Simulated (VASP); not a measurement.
# HoN (Fm-3m) in VASP: settings compared, part 2 of 2

VASP 6.6.1. The steps go on from the part before.

## Step 5: Single point, AM05, collinear spin, ferromagnetic start (volume scaled by 1.04)

The input, run.py:

```python
from ase.calculators.vasp import Vasp
from ase.dft.bandgap import bandgap
from ase.io import read

atoms = read('HoN.xyz')
atoms.set_initial_magnetic_moments([4.0, 0.0])
calc = Vasp(
    directory='calc',
    xc='am05',
    pp='PBE',
    setups='recommended',
    prec='Accurate',
    encut=520,
    ediff=1e-07,
    ismear=0,
    sigma=0.05,
    lreal=False,
    lasph=True,
    nelm=120,
    algo='Normal',
    isif=2,
    lwave=False,
    lcharg=False,
    ispin=2,
    lorbit=11,
    lmaxmix=6,
    kpts=[9, 9, 9],
    gamma=True,
    nbands=18,
)
atoms.calc = calc

print('energy (eV):', atoms.get_potential_energy())
print('free energy (eV):', atoms.get_potential_energy(force_consistent=True))
print('forces (eV/A):')
print(atoms.get_forces())
print('stress (eV/A^3, Voigt):', atoms.get_stress())
print('Fermi level (eV):', calc.get_fermi_level())
print('moment (muB):', atoms.get_magnetic_moment())
print('site moments (muB):', atoms.get_magnetic_moments())
gap, top, bottom = bandgap(calc)
print('band gap (eV):', gap, 'from (spin, k, band)', top, 'to', bottom)
```

The input, HoN.xyz:

```xyz
2
Lattice="0.0000000000 2.4670431483 2.4670431483 2.4670431483 0.0000000000 2.4670431483 2.4670431483 2.4670431483 0.0000000000" Properties=species:S:1:pos:R:3 pbc="T T T"
Ho     0.0000000000      0.0000000000      0.0000000000
N      2.4670431483      2.4670431483      2.4670431483
```

Potentials or basis: VASP PAW PBE potentials, release 64 (Ho_3, N), 4f in core.

Started as:

```console
$ python run.py
```

Wall time 43 s (1 thread of Intel Xeon Platinum 8488C (Sapphire Rapids), shared host); peak memory 0.2 GiB.

The run converged. Its results:

| Item | Value |
| --- | --- |
| Free energy | -16.7475 eV |
| Pressure | -10.8 GPa |
| Band gap on the k mesh | 0.14 eV, indirect (least direct gap 0.58 eV) |
| Net moment | 0.00 μB per cell |
| Valence electrons inside the program's atomic spheres | Ho 8.51; N 3.62 |

Levels at points of the mesh, in eV from the valence-band top:
Spin up:
```csv
k point,band 5,band 6,band 7,band 8,band 9,band 10
"(0.00, 0.00, 0.00)",0.00,0.00,0.00,3.13,3.13,3.13
```
Spin down:
| k point | band 3 | band 4 | band 5 | band 6 | band 7 | band 8 | band 9 | band 10 | band 11 | band 12 |
| --- | --- | --- | --- | --- | --- | --- | --- | --- | --- | --- |
| (0.00, 0.00, 0.00) | -21.99 | -13.02 | 0.00 | 0.00 | 0.00 | 3.13 | 3.13 | 3.13 | 3.36 | 5.25 |

Caveat: the magnetic or orbital state may not be the lowest; the PAW data sets were made with another functional, which shifts forces and pressure a little; spin-orbit coupling is left out, which moves the levels of the heavy elements; an odd mesh through Γ misses points on the zone boundary, where band edges often lie; the 4f electrons are frozen in the core as for a trivalent ion, so they carry no moment and show no levels.

## Step 6: Single point, PBE, collinear spin, ferromagnetic start

run.py, as its differences from that of step 5:

```diff
@@ -4,3 +4,3 @@
 
-atoms = read('HoN.xyz')
+atoms = read('POSCAR')
 atoms.set_initial_magnetic_moments([4.0, 0.0])
@@ -8,13 +8,13 @@
     directory='calc',
-    xc='am05',
+    xc='lda',
     pp='PBE',
-    setups='recommended',
+    setups={'base': 'minimal'},
     prec='Accurate',
     encut=520,
-    ediff=1e-07,
+    ediff=1e-06,
     ismear=0,
-    sigma=0.05,
+    sigma=0.1,
     lreal=False,
     lasph=True,
-    nelm=120,
+    nelm=100,
     algo='Normal',
@@ -22,3 +22,3 @@
     lwave=False,
-    lcharg=False,
+    lcharg=True,
     ispin=2,
@@ -26,5 +26,7 @@
     lmaxmix=6,
+    lelf=True,
+    lvhar=True,
     kpts=[9, 9, 9],
     gamma=True,
-    nbands=18,
+    nbands=24,
 )
```

The input, POSCAR:

```
HoN
1.0
    0.0000000000      2.4350000000      2.4350000000
    2.4350000000      0.0000000000      2.4350000000
    2.4350000000      2.4350000000      0.0000000000
Ho N
1 1
Direct
    0.0000000000      0.0000000000      0.0000000000
    0.5000000000      0.5000000000      0.5000000000
```

Potentials or basis: VASP PAW PBE potentials, release 64 (Ho, N).

Started as:

```console
$ python run.py
```

The program printed:

```text
<dir> UserWarning: XC is set to LDA, but PP is set to PBE.
 Please check that this is really what you intended!

  warnings.warn("XC is set to LDA, but PP is set to "
energy (eV): -17.72068066
free energy (eV): -17.73505837
forces (eV/A):
[[ 0. -0.  0.]
 [-0.  0. -0.]]
stress (eV/A^3, Voigt): [-0.01067593 -0.01067593 -0.01067593 -0.         -0.         -0.        ]
Fermi level (eV): 3.6302035
moment (muB): 3.9970411
site moments (muB): [3.795 0.083]
band gap (eV): 0.0 from (spin, k, band) (None, None, None) to (None, None, None)
```

OUTCAR:

```text
ENCUT = 520.000000
   EDIFF = 1.00e-06
   PREC = Accurate
   ISIF = 2
   ISMEAR = 0
   ISPIN = 2
   LORBIT = 11
   NELM = 100
   LASPH = .TRUE.
   LREAL = .FALSE.

 ion  position               nearest neighbor table
   1  0.000  0.000  0.000-   2 2.44   2 2.44   2 2.44   2 2.44   2 2.44   2 2.44
   2  0.500  0.500  0.500-   1 2.44   1 2.44   1 2.44   1 2.44   1 2.44   1 2.44

  LATTYP: Found a face centered cubic cell.
 ALAT       =     4.8700000000

  Lattice vectors:

 A1 = (   0.0000000000,   2.4350000000,   2.4350000000)
 A2 = (   2.4350000000,   0.0000000000,   2.4350000000)
 A3 = (   2.4350000000,   2.4350000000,   0.0000000000)

Analysis of symmetry for initial positions (statically):
=====================================================================
 Subroutine PRICEL returns:
 Original cell was already a primitive cell.

 Routine SETGRP: Setting up the symmetry group for a
 face centered cubic supercell.

 Subroutine GETGRP returns: Found 48 space group operations
 (whereof 48 operations were pure point group operations)
 out of a pool of 48 trial point group operations.

The static configuration has the point symmetry O_h .

Analysis of symmetry for dynamics (positions and initial velocities):
[... 843 lines left out ...]
      6       2.2620      1.00000
[... 637 lines left out ...]
     23      20.8547      0.00000
     24      20.8547      0.00000

 [... further k-points ...]
[... 5 lines left out ...]
  --------------------------------------------------------------------------------------
  -------------------------------------------------------------------------------------
  Total        0.3082709      0.3082709      0.3082709      0.0000000      0.0000000      0.0000000
  in kB       17.1047314     17.1047314     17.1047314      0.0000000      0.0000000      0.0000000
  external PRESSURE =      17.1047314 kB  Pullay stress =       0.0000000 kB

 VOLUME and BASIS-vectors are now :
 -----------------------------------------------------------------------------
  energy-cutoff  :      520.00
  volume of cell :       28.88
      direct lattice vectors                 reciprocal lattice vectors
     0.000000000  2.435000000  2.435000000    -0.205338809  0.205338809  0.205338809
     2.435000000  0.000000000  2.435000000     0.205338809 -0.205338809  0.205338809
     2.435000000  2.435000000  0.000000000     0.205338809  0.205338809 -0.205338809

 POSITION                                       TOTAL-FORCE (eV/Angst)
 -----------------------------------------------------------------------------------
      0.00000      0.00000      0.00000         0.000000     -0.000000      0.000000
      2.43500      2.43500      2.43500        -0.000000      0.000000     -0.000000
 -----------------------------------------------------------------------------------
    total drift:                               -0.000000      0.000000      0.000000

  FREE ENERGIE OF THE ION-ELECTRON SYSTEM (eV)
  ---------------------------------------------------
  free  energy   TOTEN  =       -17.7350583662 eV

  energy  without entropy=      -17.7063029487  energy(sigma->0) =      -17.72068066

 total charge

# of ion       s       p       d       f       tot
--------------------------------------------------
    1        2.072   5.802   0.547  10.088  18.507
    2        1.250   2.395   0.000   0.000   3.645
--------------------------------------------------
tot          3.322   8.196   0.547  10.088  22.153

 magnetization (x)

# of ion       s       p       d       f       tot
--------------------------------------------------
    1        0.002  -0.025   0.032   3.785   3.795
    2        0.001   0.082   0.000   0.000   0.083
--------------------------------------------------
tot          0.003   0.057   0.032   3.785   3.878
```

INCAR:

```text
ENCUT = 520.000000
SIGMA = 0.100000
EDIFF = 1.00e-06
ALGO = Normal
PREC = Accurate
ISIF = 2
ISMEAR = 0
ISPIN = 2
LMAXMIX = 6
LORBIT = 11
NBANDS = 24
NELM = 100
LASPH = .TRUE.
LCHARG = .TRUE.
LELF = .TRUE.
LVHAR = .TRUE.
LWAVE = .FALSE.
LREAL = .FALSE.
MAGMOM = 1*4.0000 1*0.0000
```

Run time: 1.9 min. Hardware: 1 thread of Intel Xeon Platinum 8559C (Emerald Rapids), shared host; peak memory 0.21 GiB.

Results:

| Item | Value |
| --- | --- |
| Free energy | -17.7351 eV |
| Pressure | 1.7 GPa |
| Band gap on the k mesh | none (metal or under the smearing width) |
| Net moment | 4.00 μB per cell |
| Site moments | Ho +3.79; N +0.08 μB |
| Valence electrons inside the program's atomic spheres | Ho 18.51; N 3.65 |

Caveat: ASE's xc='lda' writes no GGA tag, so the PBE potentials set the functional and the run is PBE; the magnetic or orbital state may not be the lowest; spin-orbit coupling is left out, which moves the levels of the heavy elements; without U or exact exchange the f levels are misplaced, which can shift volumes. With open d or f shells a metallic result of PBE can be an artefact of self-interaction; +U or a hybrid may open a gap.

## Step 7: For comparison

An earlier run on the cell as given: functional PBE; potentials or basis VASP PAW PBE potentials, release 64 (Ho, N); cutoff 520 eV; k mesh 9 × 9 × 9; occupations fermi-dirac, width 0.05 eV; collinear spin, ferromagnetic start; starting moments [4.0, 0.0] μB.

* Pressure: 1.0 GPa
* Band gap on the k mesh: none (metal or under the smearing width)
* Net moment: 3.99 μB per cell
* Site moments: Ho +3.80; N +0.08 μB
* Valence electrons inside the program's atomic spheres: Ho 18.50; N 3.65

## Step 8: Overview

| level | potentials or basis | cell | cutoff (eV) | smearing | gap on the mesh (eV) | pressure (GPa) | moment (μB) |
| --- | --- | --- | --- | --- | --- | --- | --- |
| PBE | VASP PAW PBE potentials, release 64 (Ho, N) | as given | 500 | gaussian 0.1 eV | none | 1.0 | 4.00 |
| AM05 | VASP PAW PBE potentials, release 64 (Ho_3, N), 4f in core | volume scaled by 1.04 | 520 | gaussian 0.05 eV | 0.14 | -10.8 | 0.00 |
| PBE | VASP PAW PBE potentials, release 64 (Ho, N) | as given | 520 | gaussian 0.1 eV | none | 1.7 | 4.00 |
| PBE | VASP PAW PBE potentials, release 64 (Ho, N) | as given | 520 | fermi-dirac 0.05 eV | none | 1.0 | 3.99 |

Alike in all rows: task single point; spin collinear, ferromagnetic start; k mesh 9 × 9 × 9.

Caveats: the magnetic or orbital state may not be the lowest; spin-orbit coupling is left out, which moves the levels of the heavy elements; without U or exact exchange the f levels are misplaced, which can shift volumes (some runs); the PAW data sets were made with another functional, which shifts forces and pressure a little (some runs); an odd mesh through Γ misses points on the zone boundary, where band edges often lie (some runs); the 4f electrons are frozen in the core as for a trivalent ion, so they carry no moment and show no levels (some runs); ASE's xc='lda' writes no GGA tag, so the PBE potentials set the functional and the run is PBE (some runs).

Total energies depend on the potentials used, so only differences within one code and one set of settings carry meaning.
